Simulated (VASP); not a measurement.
# AlB15P16 (a cell with a defect) in VASP: relaxation of the atoms with PBE

Aim: the relaxation of the atoms of AlB15P16 (a cell with a defect) with PBE.

All numbers are computed with VASP 6.6.1; they aren't measurements. Logs are shortened: lines on timing, memory, paths and dates and some standing lists are left out, and cuts for length are marked.

## 1. The cell of the first run

The cell holds a defect, 32 atoms: a = 7.878 Å, b = 7.878 Å, c = 7.878 Å, α = 109.47°, β = 109.47°, γ = 109.47°.

## 2. Relaxation of the atoms, PBE

The input, INCAR:

```
PREC = Accurate
ENCUT = 520
EDIFF = 1E-6
ISMEAR = 0
SIGMA = 0.01
LREAL = Auto
LASPH = True
NELM = 60
ALGO = Normal
ISIF = 2
LWAVE = False
LCHARG = False
GGA = PE
IBRION = 2
NSW = 65
EDIFFG = -0.025
```

The input, KPOINTS:

```
Automatic mesh
0
Gamma
  2 2 2
  0.5 0.5 0.5
```

The input, POSCAR:

```
AlB15P16
1.0
   -4.5481926827      4.5481926827      4.5481926827
    4.5481926827     -4.5481926827      4.5481926827
    4.5481926827      4.5481926827     -4.5481926827
Al B P
1 15 16
Direct
    0.5000000000      0.5000000000      0.0000000000
    0.5000000000      0.7500000000      0.7500000000
    0.5000000000      0.0000000000      0.5000000000
    0.7500000000      0.2500000000      0.0000000000
    0.5000000000      0.2500000000      0.2500000000
    0.7500000000      0.5000000000      0.7500000000
    0.7500000000      0.7500000000      0.5000000000
    0.0000000000      0.0000000000      0.0000000000
    0.7500000000      0.0000000000      0.2500000000
    0.0000000000      0.2500000000      0.7500000000
    0.0000000000      0.5000000000      0.5000000000
    0.2500000000      0.7500000000      0.0000000000
    0.0000000000      0.7500000000      0.2500000000
    0.2500000000      0.0000000000      0.7500000000
    0.2500000000      0.2500000000      0.5000000000
    0.2500000000      0.5000000000      0.2500000000
    0.2500000000      0.5000000000      0.0000000000
    0.2500000000      0.7500000000      0.7500000000
    0.2500000000      0.0000000000      0.5000000000
    0.5000000000      0.2500000000      0.0000000000
    0.2500000000      0.2500000000      0.2500000000
    0.5000000000      0.5000000000      0.7500000000
    0.5000000000      0.7500000000      0.5000000000
    0.7500000000      0.0000000000      0.0000000000
    0.5000000000      0.0000000000      0.2500000000
    0.7500000000      0.2500000000      0.7500000000
    0.7500000000      0.5000000000      0.5000000000
    0.0000000000      0.7500000000      0.0000000000
    0.7500000000      0.7500000000      0.2500000000
    0.0000000000      0.0000000000      0.7500000000
    0.0000000000      0.2500000000      0.5000000000
    0.0000000000      0.5000000000      0.2500000000
```

Potentials or basis: VASP PAW PBE potentials, release 64 (Al, B, P).

On the command line:

```sh
$ cat potpaw_PBE.64/Al/POTCAR potpaw_PBE.64/B/POTCAR potpaw_PBE.64/P/POTCAR > POTCAR
$ mpirun -np 1 vasp_std > vasp.out
```

OUTCAR:

```text
PREC = Accurate
   ENCUT = 520
   EDIFF = 1E-6
   ISMEAR = 0
   LREAL = Auto
   LASPH = True
   NELM = 60
   ISIF = 2
   GGA = PE
   IBRION = 2
   NSW = 65
   EDIFFG = -0.025

 ion  position               nearest neighbor table
   1  0.500  0.500  0.000-  17 1.97  20 1.97  22 1.97  29 1.97
   2  0.500  0.750  0.750-  18 1.97  22 1.97  23 1.97  24 1.97
   3  0.500  0.000  0.500-  19 1.97  23 1.97  25 1.97  26 1.97
   4  0.750  0.250  0.000-  20 1.97  24 1.97  26 1.97  32 1.97
   5  0.500  0.250  0.250-  20 1.97  21 1.97  25 1.97  27 1.97
   6  0.750  0.500  0.750-  22 1.97  26 1.97  27 1.97  28 1.97
[... 24 lines left out ...]
  31  0.000  0.250  0.500-   9 1.97  10 1.97  11 1.97  15 1.97
  32  0.000  0.500  0.250-   4 1.97  11 1.97  13 1.97  16 1.97

  LATTYP: Found a body centered cubic cell.
 ALAT       =     9.0963853654

  Lattice vectors:

 A1 = (  -4.5481926827,   4.5481926827,   4.5481926827)
 A2 = (   4.5481926827,  -4.5481926827,   4.5481926827)
 A3 = (   4.5481926827,   4.5481926827,  -4.5481926827)

Analysis of symmetry for initial positions (statically):
=====================================================================
 Subroutine PRICEL returns:
 Original cell was already a primitive cell.

 Routine SETGRP: Setting up the symmetry group for a
 body centered cubic supercell.

 Subroutine GETGRP returns: Found 24 space group operations
 (whereof  8 operations were pure point group operations)
 out of a pool of 48 trial point group operations.

The static configuration has the point symmetry D_2d.
 The point group associated with its full space group is T_d .

Analysis of symmetry for dynamics (positions and initial velocities):
=====================================================================
 Subroutine PRICEL returns:
 Original cell was already a primitive cell.

 Routine SETGRP: Setting up the symmetry group for a
 body centered cubic supercell.

 Subroutine GETGRP returns: Found 24 space group operations
 (whereof  8 operations were pure point group operations)
 out of a pool of 48 trial point group operations.

The dynamic configuration has the point symmetry D_2d.
 The point group associated with its full space group is T_d .

 Subroutine INISYM returns: Found 24 space group operations
 (whereof  8 operations are pure point group operations),
 and found     1 'primitive' translations

----------------------------------------------------------------------------------------

                                     Primitive cell

  volume of cell :     376.3367

  direct lattice vectors                    reciprocal lattice vectors
    -4.548192683  4.548192683  4.548192683     0.000000000  0.109933777  0.109933777
     4.548192683 -4.548192683  4.548192683     0.109933777  0.000000000  0.109933777
     4.548192683  4.548192683 -4.548192683     0.109933777  0.109933777  0.000000000

  length of vectors
     7.877700809  7.877700809  7.877700809     0.155469838  0.155469838  0.155469838

  position of ions in fractional coordinates (direct lattice)
     0.500000000  0.500000000  0.000000000
     0.500000000  0.750000000  0.750000000
     0.500000000  0.000000000  0.500000000
     0.750000000  0.250000000  0.000000000
     0.500000000  0.250000000  0.250000000
     0.750000000  0.500000000  0.750000000
[... 24 lines left out ...]
     0.000000000  0.250000000  0.500000000
     0.000000000  0.500000000  0.250000000

  ion indices of the primitive-cell ions
   primitive index   ion index
                 1           1
                 2           2
                 3           3
                 4           4
                 5           5
                 6           6
[... 24 lines left out ...]
                31          31
                32          32

----------------------------------------------------------------------------------------

 KPOINTS: Automatic mesh

Automatic generation of k-mesh.
 Grid dimensions read from file:
 generate k-points for:    2    2    2

 Generating k-lattice:

  Cartesian coordinates                     Fractional coordinates (reciprocal lattice)
     0.000000000  0.054966888  0.054966888     0.500000000  0.000000000  0.000000000
     0.054966888  0.000000000  0.054966888     0.000000000  0.500000000  0.000000000
     0.054966888  0.054966888  0.000000000     0.000000000  0.000000000  0.500000000

  Length of vectors
     0.077734919  0.077734919  0.077734919

  Shift w.r.t. Gamma in fractional coordinates (k-lattice)
     0.500000000  0.500000000  0.500000000

 Subroutine IBZKPT returns following result:
 ===========================================

 Found      2 irreducible k-points:

 Following reciprocal coordinates:
            Coordinates               Weight
  0.250000  0.250000  0.250000      2.000000
 -0.250000  0.250000  0.250000      6.000000
   k-points           NKPTS =      2   k-points in BZ     NKDIM =      2   number of bands    NBANDS=     81
   number of dos      NEDOS =    301   number of ions     NIONS =     32
   total plane-waves  NPLWV = 216000
   dimension x,y,z NGX =    60 NGY =   60 NGZ =   60
   dimension x,y,z NGXF=   120 NGYF=  120 NGZF=  120
   ions per type =               1  15  16
   NGX,Y,Z   is equivalent  to a cutoff of  12.66, 12.66, 12.66 a.u.
   NGXF,Y,Z  is equivalent  to a cutoff of  25.32, 25.32, 25.32 a.u.
 SYSTEM =  unknown system
   PREC   = accura    normal or accurate (medium, high low for compatibility)
   ISTART =      0    job   : 0-new  1-cont  2-samecut
   ICHARG =      2    charge: 1-file 2-atom 10-const
   ISPIN  =      1    spin polarized calculation?
   LNONCOLLINEAR =      F non collinear calculations
   LSORBIT =      F    spin-orbit coupling
   LASPH  =      T    aspherical Exc in radial PAW
   ENCUT  =  520.0 eV  38.22 Ry    6.18 a.u.  14.65 14.65 14.65*2*pi/ulx,y,z
   NELM   =     60;   NELMIN=  2; NELMDL= -5     # of ELM steps
   EDIFF  = 0.1E-05   stopping-criterion for ELM
   LREAL  =      T    real-space projection
   EDIFFG = -.3E-01   stopping-criterion for IOM
   NSW    =     65    number of steps for IOM
   IBRION =      2    ionic relax: 0-MD 1-quasi-New 2-CG
   NFREE  =      1    steps in history (QN), initial steepest desc. (CG)
   ISIF   =      2    stress and relaxation
   ISYM   =      2    0-nonsym 1-usesym 2-fastsym
   POTIM  = 0.5000    time-step for ionic-motion
   TEBEG  =    0.0;   TEEND  =   0.0 temperature during run
   PSTRESS=    0.0 pullay stress
   NELECT =     128.0000    total number of electrons
   NUPDOWN=      -1.0000    fix difference up-down
   EMIN   =  10.00;   EMAX   =-10.00  energy-range for DOS
   EFERMI =   0.00;   METHOD = LEGACY
   ISMEAR =     0;   SIGMA  =   0.01  broadening in eV -4-tet -1-fermi 0-gaus
   EFERMI_NEDOS =   21; number of points for ismear=-14 and -15
   IALGO  =     38    algorithm
   IMIX   =      4    mixing-type and parameters
     AMIX     =   0.40;   BMIX     =  1.00
     AMIX_MAG =   1.60;   BMIX_MAG =  1.00
  volume/ion in A,a.u.               =      11.76        79.36
  Fermi-wavevector in a.u.,A,eV,Ry     =   1.142754  2.159491 17.767658  1.305886
  Thomas-Fermi vector in A             =   2.279451
   LORBIT       =      0    0 simple, 1 ext, 2 COOP (PROOUT), +10 PAW based schemes
   GGA     = PE    functional components
   LHFCALC =     F    Hartree Fock is set to
   AEXX    =    0.0000 exact exchange contribution
   IVDW    =     0    specifies the selected vdW correction
   LEPSILON=     F    determine dielectric tensor
   LRPA    =     F    only Hartree local field effects (RPA)
 conjugate gradient relaxation of ions
 non-spin polarized calculation
 Gauss-broadening in eV      SIGMA  =   0.01
  energy-cutoff  :      520.00
  volume of cell :      376.34
 maximum number of plane-waves:     10168
 NGX is ok and might be reduce to    60
   NGX = 29   NGY = 29   NGZ = 29

--------------------------------------- Ionic step        1  -------------------------------------------

 number of electron     128.0000012 magnetization

 Free energy of the ion-electron system (eV)
  ---------------------------------------------------
  ext. energy  EPLUGINS =         0.00000000
  ---------------------------------------------------
  free energy    TOTEN  =      -198.50631874 eV

  energy without entropy =     -198.50631874  energy(sigma->0) =     -198.50631874

------------------------ aborting loop because EDIFF is reached ----------------------------------------

  FORCE on cell =-STRESS in cart. coord.  units (eV):
  Direction    XX          YY          ZZ          XY          YZ          ZX
  --------------------------------------------------------------------------------------
  -------------------------------------------------------------------------------------
  Total       22.9376219     22.9376219     22.9376219     -0.0000000     -0.0000000      0.0000000
  in kB       97.6522864     97.6522864     97.6522864     -0.0000000     -0.0000000      0.0000000
  external PRESSURE =      97.6522864 kB  Pullay stress =       0.0000000 kB
[... 179 lines left out ...]
  FREE ENERGIE OF THE ION-ELECTRON SYSTEM (eV)
  ---------------------------------------------------
  free  energy   TOTEN  =      -201.5301330024 eV

  energy  without entropy=     -201.5301330024  energy(sigma->0) =     -201.53013300

[... ionic steps 4 to 7 ...]

--------------------------------------- Ionic step        8  -------------------------------------------

 number of electron     128.0000001 magnetization

------------------------ aborting loop because EDIFF is reached ----------------------------------------

  FORCE on cell =-STRESS in cart. coord.  units (eV):
  Direction    XX          YY          ZZ          XY          YZ          ZX
  --------------------------------------------------------------------------------------
  -------------------------------------------------------------------------------------
  Total       15.9577917     15.9577917     15.9577917      0.0000000      0.0000000     -0.0000000
  in kB       67.9370709     67.9370709     67.9370709      0.0000000      0.0000000     -0.0000000
  external PRESSURE =      67.9370709 kB  Pullay stress =       0.0000000 kB
[... 117 lines left out ...]
  energy  without entropy=     -201.8718276887  energy(sigma->0) =     -201.87182769

--------------------------------------- Ionic step       10  -------------------------------------------

 number of electron     128.0000000 magnetization

 Free energy of the ion-electron system (eV)
  ---------------------------------------------------
  ext. energy  EPLUGINS =         0.00000000
  ---------------------------------------------------
  free energy    TOTEN  =      -201.87202038 eV

  energy without entropy =     -201.87202038  energy(sigma->0) =     -201.87202038

 E-fermi :   7.0479     XC(G=0): -10.9218

 val. band max:        6.9846043869   @ k =   0.2500   0.2500   0.2500
 cond. band min:       8.8910415420   @ k =  -0.2500   0.2500   0.2500
 fundamental gap:      1.9064371552
 Fermi energy:         7.0479447466

 k-point     1 :       0.2500    0.2500    0.2500
  band No.  band energies     occupation
      1      -6.8476      2.00000
      2      -6.8476      2.00000
      3      -6.8476      2.00000
      4      -6.5101      2.00000
      5      -4.3121      2.00000
      6      -4.3121      2.00000
[... 68 lines left out ...]
     75      10.2271      0.00000
     76      10.3813      0.00000

 k-point     2 :      -0.2500    0.2500    0.2500
  band No.  band energies     occupation
      1      -7.5036      2.00000
      2      -6.1391      2.00000
      3      -6.1186      2.00000
      4      -6.1186      2.00000
      5      -5.8079      2.00000
      6      -4.9539      2.00000
[... 68 lines left out ...]
     75      11.1279      0.00000
     76      11.5730      0.00000
 [bands above 76 left out]

------------------------ aborting loop because EDIFF is reached ----------------------------------------

  FORCE on cell =-STRESS in cart. coord.  units (eV):
  Direction    XX          YY          ZZ          XY          YZ          ZX
  --------------------------------------------------------------------------------------
  -------------------------------------------------------------------------------------
  Total       16.0160203     16.0160203     16.0160203      0.0000000     -0.0000000      0.0000000
  in kB       68.1849671     68.1849671     68.1849671      0.0000000     -0.0000000      0.0000000
  external PRESSURE =      68.1849671 kB  Pullay stress =       0.0000000 kB
[... 47 lines left out ...]
  FREE ENERGIE OF THE ION-ELECTRON SYSTEM (eV)
  ---------------------------------------------------
  free  energy   TOTEN  =      -201.8720203788 eV

  energy  without entropy=     -201.8720203788  energy(sigma->0) =     -201.87202038

 reached required accuracy - stopping structural energy minimisation
```

It took 28 min on 1 thread of AMD EPYC 7R43 (Zen 3), shared host; peak memory 0.47 GiB.

Results:

```
Free energy                  : -201.8720 eV
Energy gained by relaxing    : 105.2 meV/atom
Ionic steps                  : 10
Pressure after relaxing      : 6.8 GPa
Largest force after relaxing : 0.013 eV/Å
Band gap on the k mesh       : 1.91 eV
```

Forces on the atoms (eV/Å):
```
Al   0.000  0.000  0.000
B    0.012  0.004 -0.004
B    0.000  0.000  0.000
B    0.004 -0.004  0.012
B    0.012 -0.004  0.004
B    0.004  0.012 -0.004
B   -0.004 -0.004 -0.012
B    0.000  0.000  0.000
B   -0.004 -0.012 -0.004
B   -0.012  0.004  0.004
B    0.000  0.000  0.000
B   -0.004  0.004  0.012
B   -0.012 -0.004 -0.004
B    0.004 -0.012  0.004
B    0.004  0.004 -0.012
B   -0.004  0.012  0.004
P    0.002 -0.002 -0.002
P   -0.002  0.010 -0.002
P    0.010  0.002  0.002
P   -0.002  0.002 -0.002
P   -0.002 -0.002  0.010
P   -0.002 -0.002  0.002
P   -0.010 -0.002  0.002
P   -0.002  0.002 -0.010
P   -0.010  0.002 -0.002
P    0.010 -0.002 -0.002
P   -0.002 -0.010  0.002
P    0.002 -0.002 -0.010
P    0.002  0.002  0.002
P    0.002  0.002  0.010
P    0.002  0.010  0.002
P    0.002 -0.010 -0.002
```

The path:
| step | energy change (eV) | largest force (eV/Å) | pressure (GPa) |
| --- | --- | --- | --- |
| 1 | 0.0000 | 7.5943 | 9.77 |
| 2 | -2.0924 | 3.0308 | 6.73 |
| 3 | -3.0238 | 0.8199 | 7.06 |
| 4 | -3.3396 | 0.2257 | 6.83 |
| 5 | -3.3510 | 0.1701 | 6.81 |
| 6 | -3.3627 | 0.0780 | 6.79 |
| 7 | -3.3630 | 0.0612 | 6.79 |
| 8 | -3.3652 | 0.0314 | 6.79 |
| 9 | -3.3655 | 0.0258 | 6.80 |
| 10 | -3.3657 | 0.0133 | 6.82 |

Final structure:
```xyz
32
Lattice="-4.5482 4.5482 4.5482 4.5482 -4.5482 4.5482 4.5482 4.5482 -4.5482" Properties=species:S:1:pos:R:3 pbc="T T T"
Al    0.0000    0.0000    4.5482
B     4.5436    2.2341    2.3141
B     0.0000    4.5482    0.0000
B    -2.3141    2.3141    4.5436
B    -0.0046    2.3141    2.2341
B     2.2341    4.5436    2.3141
B     2.3141    2.3141    4.5528
B    -4.5482    4.5482    4.5482
B    -2.2341    4.5528    2.3141
B     0.0046    6.7822    2.2341
B     0.0000    4.5482    4.5482
B     2.3141   -2.3141    4.5436
B     4.5528   -2.2341    2.3141
B     6.7822    0.0046    2.2341
B     2.2341    2.2341    0.0046
B     2.3141   -0.0046    2.2341
P     1.2774   -1.2774    3.2708
P     5.6638    1.1299    1.1156
P     1.1299    3.4326   -1.1156
P    -1.2774    1.2774    3.2708
P     1.1156    1.1156    1.1299
P     3.2708    3.2708    1.2774
P     3.4183    1.1156    3.4326
P     1.1156   -1.1156    7.9665
P     3.4183   -1.1156    5.6638
P     1.1299    5.6638    1.1156
P     1.1156    3.4183    3.4326
P    -1.1156    1.1156    7.9665
P     1.2774    1.2774    5.8255
P     3.4326    3.4326   -3.4183
P     3.4326    1.1299   -1.1156
P    -1.1156    3.4183    5.6638
```

Levels at points of the mesh, in eV from the valence-band top:
```tsv
k point	band 62	band 63	band 64	band 65	band 66	band 67
(0.25, 0.25, 0.25)	0.00	0.00	0.00	2.97	2.97	2.97
```
